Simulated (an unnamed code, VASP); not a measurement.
## Cross-check of TaSe2 between VASP and the unnamed code

One calculation is typed for both programs; each brings its own data sets and cutoff. How far apart do they land? The cell is taken from a series of VASP runs on this material, whose earlier steps may have relaxed, scaled or displaced it; both programs get it as it stands.

Main program and level: unnamed code; plane waves, with VASP 6.6.1 beside it; relaxation of cell and atoms at PBEsol with D3(BJ).

## Step 1: The starting structure

It takes space group P-3m1 (No. 164, trigonal). Conventional cell: a = 3.379 Å, b = 3.379 Å, c = 5.962 Å, α = 90.00°, β = 90.00°, γ = 120.00°. Nearest to Ta lie 6 Se at 2.57 Å. Se has 3 Ta at 2.57 Å nearest. Farther neighbours and most contacts between anions are not listed.

Coordinates:

```cif
data_structure
_symmetry_space_group_name_H-M 'P-3m1'
_symmetry_Int_Tables_number 164
_cell_length_a 3.3791
_cell_length_b 3.3791
_cell_length_c 5.9625
_cell_angle_alpha 90.000
_cell_angle_beta 90.000
_cell_angle_gamma 120.000
_cell_volume 58.96
loop_
_atom_site_label
_atom_site_type_symbol
_atom_site_symmetry_multiplicity
_atom_site_Wyckoff_symbol
_atom_site_fract_x
_atom_site_fract_y
_atom_site_fract_z
_atom_site_occupancy
Ta1 Ta 1 a 0.00000 0.00000 0.00000 1
Se1 Se 2 d 0.33333 0.66667 0.28075 1
```

## Step 2: VASP: relaxation of cell and atoms, PBEsol with D3(BJ)

The relaxed volume is the usual yardstick between codes: its relative difference is about their pressure difference at one cell divided by the bulk modulus.

Lines of VASP's logs that name or quote its potential files are left out.

Input file INCAR:

```
SYSTEM = TaSe2
PREC = Accurate
ENCUT = 450
EDIFF = 1E-06
NELM = 100
ISMEAR = 1
SIGMA = 0.15
LREAL = .FALSE.
ALGO = Normal
GGA = PS
IVDW = 12
NBANDS = 17
LASPH = .TRUE.
LORBIT = 11
LWAVE = .FALSE.
LCHARG = .FALSE.
KPAR = 4
IBRION = 2
NSW = 50
ISIF = 3
EDIFFG = -0.006
```

Input file POSCAR:

```
TaSe2
1.0
    3.3790831478      0.0000000000      0.0000000000
   -1.6895415739      2.9263718475      0.0000000000
    0.0000000000      0.0000000000      5.9624539136
Ta Se
1 2
Direct
    0.0000000000      0.0000000000      0.0000000000
    0.3333333333      0.6666666667      0.2807513440
    0.6666666667      0.3333333333      0.7192486560
```

Input file KPOINTS:

```
Automatic mesh
0
Gamma
12 12 6
0 0 0
```

Potentials, in the order of the species: Ta_pv and Se (PBE family, release 64).

Command:

```
$ mpirun -np 4 vasp_std
```

Numbers of over 12 decimals in the logs are rounded to 6 here.

Output:

```text
[banner, memory and clock lines left out]
running    4 mpi-ranks, on    1 nodes
 distrk:  each k-point on    1 cores,    4 groups
 distr:  one band on    1 cores,    1 groups

 POSCAR found type information on POSCAR TaSe
 POSCAR found :  2 types and       3 ions
|                                                                             |
|               ----> ADVICE to this user running VASP <----                  |
|                                                                             |
|     You enforced a specific xc type in the INCAR file but a different       |
|     [... a line on the potential file left out ...]
|     I HOPE YOU KNOW WHAT YOU ARE DOING!                                     |
|                                                                             |

 LDA part: xc-table for (Slater+PW92), standard interpolation
 POSCAR, INCAR and KPOINTS ok, starting setup
 FFT: planning ... GRIDC
 FFT: planning ... GRID_SOFT
 FFT: planning ... GRID
 WAVECAR not read
 entering main loop
       N       E                     dE             d eps       ncg     rms          rms(c)
DAV:   1     0.133484691755E+03    0.13348E+03   -0.10522E+04  3400   0.109E+03
DAV:   2    -0.182717173274E+02   -0.15176E+03   -0.14905E+03  4461   0.274E+02
DAV:   3    -0.235855134199E+02   -0.53138E+01   -0.52806E+01  4438   0.494E+01
DAV:   4    -0.236263607179E+02   -0.40847E-01   -0.40824E-01  4364   0.465E+00
DAV:   5    -0.236266563528E+02   -0.29563E-03   -0.29558E-03  4437   0.389E-01    0.165E+01
DAV:   6    -0.227945357850E+02    0.83212E+00   -0.43237E+00  3933   0.121E+01    0.770E+00
DAV:   7    -0.226685340477E+02    0.12600E+00   -0.10271E+00  3571   0.497E+00    0.376E+00
DAV:   8    -0.226335688956E+02    0.34965E-01   -0.19396E-01  4384   0.276E+00    0.495E-01
DAV:   9    -0.226319063824E+02    0.16625E-02   -0.68169E-03  4054   0.638E-01    0.145E-01
DAV:  10    -0.226318810096E+02    0.25373E-04   -0.12225E-03  4172   0.231E-01    0.539E-02
DAV:  11    -0.226318816750E+02   -0.66543E-06   -0.94456E-05  3879   0.601E-02    0.315E-02
DAV:  12    -0.226318879249E+02   -0.62499E-05   -0.13137E-05  3898   0.299E-02    0.607E-03
DAV:  13    -0.226318867738E+02    0.11511E-05   -0.38813E-06  3504   0.141E-02    0.129E-03
DAV:  14    -0.226318867032E+02    0.70689E-07   -0.30223E-07  1896   0.358E-03
   1 F= -.24051564E+02 E0= -.24051461E+02  d E =-.240516E+02
 curvature:   0.00 expect dE= 0.000E+00 dE for cont linesearch  0.000E+00
 trial: gam= 0.00000 g(F)=  0.622E-07 g(S)=  0.126E-05 ort = 0.000E+00 (trialstep = 0.100E+01)
 search vector abs. value=  0.133E-05
 reached required accuracy - stopping structural energy minimisation
```

OUTCAR, selected parts (step 2):

```text
ion  position               nearest neighbor table
   1  0.000  0.000  0.000-   2 2.57   3 2.57   3 2.57   2 2.57   3 2.57   2 2.57
   2  0.333  0.667  0.281-   1 2.57   1 2.57   1 2.57
   3  0.667  0.333  0.719-   1 2.57   1 2.57   1 2.57

  LATTYP: Found a hexagonal cell.
 ALAT       =     3.3790831478
 C/A-ratio  =     1.7645182592

 Subroutine GETGRP returns: Found 12 space group operations
 (whereof 12 operations were pure point group operations)

The static configuration has the point symmetry D_3d.

 Found    100 irreducible k-points:

   k-points           NKPTS =    100   k-points in BZ     NKDIM =    100   number of bands    NBANDS=     17

   dimension x,y,z NGX =    24 NGY =   24 NGZ =   42
   dimension x,y,z NGXF=    48 NGYF=   48 NGZF=   84

   ENCUT  =  450.0 eV  33.07 Ry    5.75 a.u.   5.84  5.84 10.31*2*pi/ulx,y,z

   NELECT =      23.0000    total number of electrons

 k-points in reciprocal lattice and weights: Automatic mesh
   0.00000000  0.00000000  0.00000000       0.001
   0.08333333  0.00000000  0.00000000       0.007
   0.16666667  0.00000000  0.00000000       0.007
   0.25000000  0.00000000  0.00000000       0.007
   0.33333333  0.00000000  0.00000000       0.007
   0.41666667  0.00000000  0.00000000       0.007
   0.50000000  0.00000000  0.00000000       0.003
   0.08333333  0.08333333  0.00000000       0.007
   0.16666667  0.08333333  0.00000000       0.014
[...]
0.33333333  0.25000000  0.50000000       0.014
   0.33333333  0.33333333  0.50000000       0.002

 average (electrostatic) potential at core
       1 -37.4561       2 -52.7919       3 -52.7919

 E-fermi :   5.6602

 k-point     1 :       0.0000    0.0000    0.0000
  band No.  band energies     occupation
    ...
      6      -1.7006      2.00000
      7       2.6580      2.00000
      8       2.6580      2.00000
      9       5.1641      2.00003
     10       5.2537      2.00086
     11       5.9951     -0.00704
     12       5.9951     -0.00704
     13       6.0009     -0.00606
     14       6.0009     -0.00606
     15       9.3392      0.00000
    ...

 k-point     2 :       0.0833    0.0000    0.0000
  band No.  band energies     occupation
    ...
      8       2.7061      2.00000
      9       4.7339      2.00000
     10       5.1852      2.00007
     11       5.2835      2.00220
     12       5.3348      2.00891
     13       6.3689     -0.00000
     14       6.6341     -0.00000
     15       9.1922      0.00000
     16       9.3918      0.00000
     17      11.3510      0.00000

 k-point     3 :       0.1667    0.0000    0.0000
  band No.  band energies     occupation
    ...
      8       2.8077      2.00000
      9       3.2231      2.00000
     10       4.6448      2.00000
     11       4.8022      2.00000
     12       5.2024      2.00014
     13       6.4895     -0.00000
     14       7.0561     -0.00000
     15       9.4564      0.00000
     16       9.6332      0.00000
     17      12.4573      0.00000

 Edisp (eV)   -1.41968

  Total      -0.00089    -0.00089    -0.00878     0.00000     0.00000    -0.00000
  in kB      -0.02424    -0.02424    -0.23853     0.00000     0.00000    -0.00000
  external pressure =       -0.10 kB  Pullay stress =        0.00 kB

  energy-cutoff  :      450.00
  volume of cell :       58.96
      direct lattice vectors                 reciprocal lattice vectors
     3.379083148  0.000000000  0.000000000     0.295938264  0.170860036  0.000000000
    -1.689541574  2.926371848  0.000000000     0.000000000  0.341720073  0.000000000
     0.000000000  0.000000000  5.962453914     0.000000000  0.000000000  0.167716181

 POSITION                                       TOTAL-FORCE (eV/Angst)
 -----------------------------------------------------------------------------------
      0.00000      0.00000      0.00000         0.000000      0.000000      0.000000
     -0.00000      1.95091      1.67397        -0.000000     -0.000000      0.000803
      1.68954      0.97546      4.28849         0.000000      0.000000     -0.000803
 -----------------------------------------------------------------------------------
    total drift:                                0.000000      0.000000      0.000000

  FREE ENERGIE OF THE ION-ELECTRON SYSTEM (eV)
  ---------------------------------------------------
  free  energy   TOTEN  =       -24.0515635870 eV

  energy  without entropy=      -24.0512560189  energy(sigma->0) =      -24.05146106

 reached required accuracy - stopping structural energy minimisation

 total charge
# of ion       s       p       d       tot
------------------------------------------
    1        0.297   6.193   2.356   8.847
    2        1.477   2.357   0.067   3.901
    3        1.477   2.357   0.067   3.901
--------------------------------------------------
tot          3.251  10.907   2.490  16.649

[... 3 further parts left out ...]
```

## Step 3: unnamed code: relaxation of cell and atoms, PBEsol with D3(BJ)

The unnamed code runs on its default PAW (the set named soft_2) files.

The same cell, functional, mesh and smearing now go to the unnamed code, which takes its cutoff from its data sets.

Input file input.yaml:

```yaml
crystal:
  lattice:
    - [3.3790831478, 0.0, 0.0]
    - [-1.6895415739, 2.9263718475, 0.0]
    - [0.0, 0.0, 5.9624539136]
  atoms:
    - { symbol: Ta, position: [0.0, 0.0, 0.0] }
    - { symbol: Se, position: [0.3333333333, 0.6666666667, 0.280751344] }
    - { symbol: Se, position: [0.6666666667, 0.3333333333, 0.719248656] }
hamiltonian:
  xc: pbesol
  pseudopotentials: { kind: paw }
  dispersion: d3bj
kpoints:
  mp_grid: { grid: [12, 12, 6] }
scf:
  occupations: { method: methfessel_paxton, width: 0.15 }
relax:
  f_tol: 0.01
  max_steps: 60
  cell: { stress_tol: 0.05 }
output:
  forces: true
  stress: true
```

Command:

```
$ dft run input.yaml --threads 4 --pin off --max-ram 9216MiB --backend cpu --events-out ev --progress --plain --runs-dir out
```

Output:

```text
Engine: dft, aarch64-unknown-linux-gnu
Pseudopotentials: kind: paw
Pseudopotential: Ta, paw, valence charge 13, recommended cutoff 420 eV (normal), Ta.paw
Pseudopotential: Se, paw, valence charge 16, recommended cutoff 420 eV (normal), Se.paw
Functional definition: PBEsol
  exchange = pbesol_x
  correlation = pbesol_c
Crystal: 3 atoms, lattice volume = 58.959 Å³
Basis set: ecut = 420 eV, 1159 PW (Γ), exchange–correlation on 48×48×80 points (8 copies of the dense FFT grid, shifted against one another)
Bands: 27, of which v1, the nominal top of the filled ones, is band 23 counted from 1 (22 counted from 0)
Symmetry: 12 space group operations
Space group: P-3m1 (ITA 164), of the structure as read, at distance tolerance 3.9e-5 Å
k-points: 100 of 864
Non-local potential: Ta, projectors of the file, l = 0: 3, l = 1: 2, l = 2: 2, l = 3: 1
Non-local potential: Se, projectors of the file, l = 0: 2, l = 1: 2, l = 2: 3, l = 3: 1
PAW form: soft (Blöchl's): semilocal exchange-correlation on the pseudo side does not see the compensation charge
PAW frozen core: Ta, regenerated for the run's functional, and the local potential with it (the file was generated under x = pbe(κ = 0.804, μ = 0.219515), c = pbe(β = 0.066725))
PAW frozen core: Se, regenerated for the run's functional, and the local potential with it (the file was generated under x = pbe(κ = 0.804, μ = 0.219515), c = pbe(β = 0.066725))
PAW one-centre angular grid: Ta, 590 points (default); XC on 64 Gauss nodes
PAW one-centre angular grid: Se, 590 points (default); XC on 64 Gauss nodes
Initial density: superposition of atomic densities (neutral atoms: chi_scale 0, normalization atom), corrected by the library's trained network
Initial wavefunctions: pseudopotential atomic-orbital guess
Functional: x = pbesol(κ = 0.804, μ = 0.123457), c = pbesol(β = 0.046)
SCF iter   1: F=—  HF=-20658.733771 eV  |F-HF|=—  |Δ(HF+E_count)|=         —  Δρ=2.91e-3  dr2=5.74e-3  ethr=1.77e-3  ⟨swp⟩=5.0  Hψ=10816  notcnv=0
preconditioner: auto → Kerker (q_TF=auto, 2.608 Å⁻¹)  [metal: Δε(μ)=0.032 eV  Ē_g=8.664 eV  σ=0.150 eV  W_gap=0.18  n_scr=22 (ndim 8)  ℏωp=19.9 eV  f_vac=0.010  D(μ)=1.34/eV (n_scr^D=2)]
SCF iter   2: F=—  HF=-20658.733025 eV  |F-HF|=—  |Δ(HF+E_count)|=   7.45e-4  S|Δr|=    0.00e0  Δρ=1.77e-3  dr2=3.11e-3  ethr=1.28e-5  ⟨swp⟩=2.3  Hψ=5815  notcnv=0
SCF iter   3: F=—  HF=-20658.732792 eV  |F-HF|=—  |Δ(HF+E_count)|=   2.34e-4  S|Δr|=    0.00e0  Δρ=7.26e-4  dr2=7.43e-4  ethr=6.92e-6  ⟨swp⟩=1.0  Hψ=2696  notcnv=0
SCF iter   4: F=—  HF=-20658.732653 eV  |F-HF|=—  |Δ(HF+E_count)|=   1.38e-4  S|Δr|=    0.00e0  Δρ=2.20e-4  dr2=7.52e-5  ethr=1.65e-6  ⟨swp⟩=2.0  Hψ=3542  notcnv=0
SCF iter   5: F=—  HF=-20658.732657 eV  |F-HF|=—  |Δ(HF+E_count)|=   4.09e-6  S|Δr|=    0.00e0  Δρ=8.02e-5  dr2=5.21e-6  ethr=1.67e-7  ⟨swp⟩=2.0  Hψ=3319  notcnv=0
SCF iter   6: F=—  HF=-20658.732659 eV  |F-HF|=—  |Δ(HF+E_count)|=   2.05e-6  S|Δr|=    0.00e0  Δρ=2.17e-5  dr2=3.86e-7  ethr=1.16e-8  ⟨swp⟩=2.0  Hψ=3392  notcnv=0
SCF iter   7: F=-20658.732660 eV  HF=-20658.732660 eV  |F-HF|=4.65e-9  |Δ(HF+E_count)|=   1.86e-7  S|Δr|=    0.00e0  Δρ=5.32e-6  dr2=2.38e-8  ethr=2.22e-10  ⟨swp⟩=4.4  Hψ=9756  notcnv=0
SCF 1 converged in 7 iterations: F = -20658.732660 eV  dr2 = 2.38e-8
  greatest PAW one-centre occupation: 1.000 electrons in one spin orbital (limit 2), on the Se atom at site 2 (counted from 0), in its partial waves of l = 2
relax step   1: F+E_penalty+E_count = -20658.73265966 eV  Δ(F+E_penalty+E_count) = +0.000e0 eV  max|allowed force component| = 4.568e-2 eV/Å  Δτ_max = 0.0000 Å  P = -0.338 GPa  Ω = 58.959 Å³  (7 SCF iters, dr2 threshold 1.00e-7 eV, accepted)
[...]
relax step   2: F+E_penalty+E_count = -20658.73262225 eV  Δ(F+E_penalty+E_count) = +3.741e-5 eV  max|allowed force component| = 6.048e-2 eV/Å  Δτ_max = 0.0044 Å  P = +0.358 GPa  Ω = 58.797 Å³  energy of the carried Pulay correction = +3.417e-5 eV  (5 SCF iters, dr2 threshold 3.00e-7 eV, rejected (line search))
[...]
relax step   3: F+E_penalty+E_count = -20658.73284528 eV  Δ(F+E_penalty+E_count) = -1.856e-4 eV  max|allowed force component| = 4.256e-3 eV/Å  Δτ_max = 0.0013 Å  P = -0.044 GPa  Ω = 58.873 Å³  energy of the carried Pulay correction = +1.826e-5 eV  (9 SCF iters, accepted)
[...]
relax step   4: F+E_penalty+E_count = -20658.73285448 eV  Δ(F+E_penalty+E_count) = -9.208e-6 eV  max|allowed force component| = 1.894e-3 eV/Å  Δτ_max = 0.0004 Å  P = +0.010 GPa  Ω = 58.836 Å³  energy of the carried Pulay correction = +2.599e-5 eV  (6 SCF iters, dr2 threshold 6.38e-9 eV, accepted)
[...]
relax step   5: F+E_penalty+E_count = -20658.73283082 eV  Δ(F+E_penalty+E_count) = +2.366e-5 eV  max|allowed force component| = 1.899e-3 eV/Å  Δτ_max = 0.0000 Å  P = +0.009 GPa  Ω = 58.836 Å³  stress off target by 1.39e-2 GPa  SCF on the basis re-selected at this cell (its energy is not comparable with the rows above)  (5 SCF iters)
basis re-selected at this cell: Δ(F+E_penalty+E_count) = +2.366e-5 eV, ΔP = -0.000 GPa vs the last step (what re-selecting the basis moved, of the pressure what is left beyond the Pulay correction that the steps carried, after the strain that the cell walked since its last selection, with what the two solves' SCF thresholds leave and, on support functions, any second-order correction that the steps lacked; it is no m [...]
SCF converged after 5 iterations
Stability not checked: this state was not tested for a lower state beside it, because cold or Methfessel-Paxton smearing, or corrected tetrahedra, fill the levels in a way that the test cannot read (fill_not_monotonic; see scf.lower_state_search)
Free energy (F): -20658.732831 eV
Harris-Foulkes:  -20658.732831 eV  (|F-HF|=7.28e-12)
Internal energy: -20658.732538 eV  (E = F + TS)
E sigma→0 (E₀):  -20658.732758 eV
Entropy (-TS):   -0.000293 eV (-0.098 meV/atom)
Fermi energy:    13.599610 eV
--- Per-component energies (eV) ---
  E_band       = -793.941787
  E_kinetic    = 607.012795
  E_local      = -5013.041699  (includes V_loc(G=0)·N_el)
  E_nonlocal   = -1167.806365
  E_hartree    = 2431.366715
  E_xc         = -425.897675
  E_vxc        = -402.962762  (∫ρ·V_xc dr)
  E_paw        = -12008.373704  (= ΣΔE_a)
  E_vpaw       = 320.123943  (= ΣTr[D̂ρ^β])
  E_aug_tail   = -0.001033  (compensation charges beyond the density's cutoff)
  E_ewald      = -5082.798979
  E_disp       = -1.423140  (pairwise vdW)
  E_core_change = 2.230547  (= ΣΔE_core)
  E_smearing   = -0.000293  (= −TS)
  E_closure    = -0.000000  (closes the sum)
  Σ components = -20658.732831   (vs F -20658.732831, Δ=0.00e0)
--- Forces (eV/Å), atoms counted from 1 ---
  atom   1  Ta     0.00000000     0.00000000     0.00000000
  atom   2  Se    -0.00000000    -0.00000000    -0.00189923
  atom   3  Se    -0.00000000     0.00000000     0.00189923
  max |Σ_I F_I| component: 4.63e-18 eV/Å
--- Stress (GPa, compression-positive) ---
        0.013944       0.000000      -0.000000
        0.000000       0.013944      -0.000000
       -0.000000      -0.000000       0.000437
  P = ⅓ Tr σ = 0.0094 GPa (0.094 kbar)
--- Relaxed structure (4 steps of the walk, 3 accepted, 1 SCFs on fresh bases) ---
  F+E_penalty+E_count = -20658.73283082 eV   max|allowed force component| = 1.899e-3 eV/Å   (the final SCF, on the basis selected at the relaxed cell)
  cell:  # Å, volume = 58.8360 Å³
    - [3.376853, 0.0, 0]
    - [-1.688427, 2.924441, 0]
    - [0, 0, 5.957827]
  atoms:
    - { symbol: Ta, position: [0, 0, 0] }
    - { symbol: Se, position: [0.333333, 0.666667, 0.280610] }
    - { symbol: Se, position: [0.666667, 0.333333, 0.719390] }
```

Run time: 9.4 s. Hardware: 4 threads of Arm Neoverse V1, shared host; peak memory 0.46 GiB.

## Step 4: Comparison

Known differences besides the potentials themselves: both relaxations stop at a tolerance, which leaves soft axes loose, and VASP keeps its plane-wave basis; the data sets hold 45 valence electrons in the unnamed code (default PAW (the set named soft_2) files) and 23 in VASP; the cutoff is 420 eV in the unnamed code and 450 eV in VASP; the unnamed code makes its cores anew for this functional, VASP keeps those of its PBE data sets; the unnamed code adds a Pulay correction to the stress that steers its cell, VASP none. Total energies have different zeros and are not compared.

Both answers:

```tsv
quantity	unnamed code	VASP	difference
volume (Å³)	58.84	58.96	-0.21 %
edge a after relaxation, in the typed setting (Å)	3.377	3.379	-0.07 %
edge c after relaxation, in the typed setting (Å)	5.958	5.963	-0.08 %
```

The walks stopped with 0.01 GPa left in the unnamed code and -0.01 GPa in VASP; each walk ends within a tolerance, so the volume difference is uncertain by about these residues over the bulk modulus, most in soft cells.

## Step 5: Outcome

| Quantity | Value |
| --- | --- |
| difference in volume (relaxation of cell and atoms, PBEsol with D3(BJ)) | -0.21 % |

The difference in volume is -0.21 % (relaxation of cell and atoms, PBEsol with D3(BJ)), within the 1.2 % picked in this series as the mark of a large difference, as far as the stopping tolerances let one tell. Such differences can come from data sets, numerical settings and the points named under the comparisons, not from the functional's error against experiment.

[Lines on the potential files, build, host, timing and source positions are cut from VASP's logs without a mark.]

[Logs are printed without paths, hosts, clocks, repeated set-up lines and the standing remarks that a program may print on its own settings, such as how far it seeks lower states.]

[Hosts, paths, dates, database ids (printed as entryN), source tags and the programs' standing remarks are cut or masked in the printed files.]
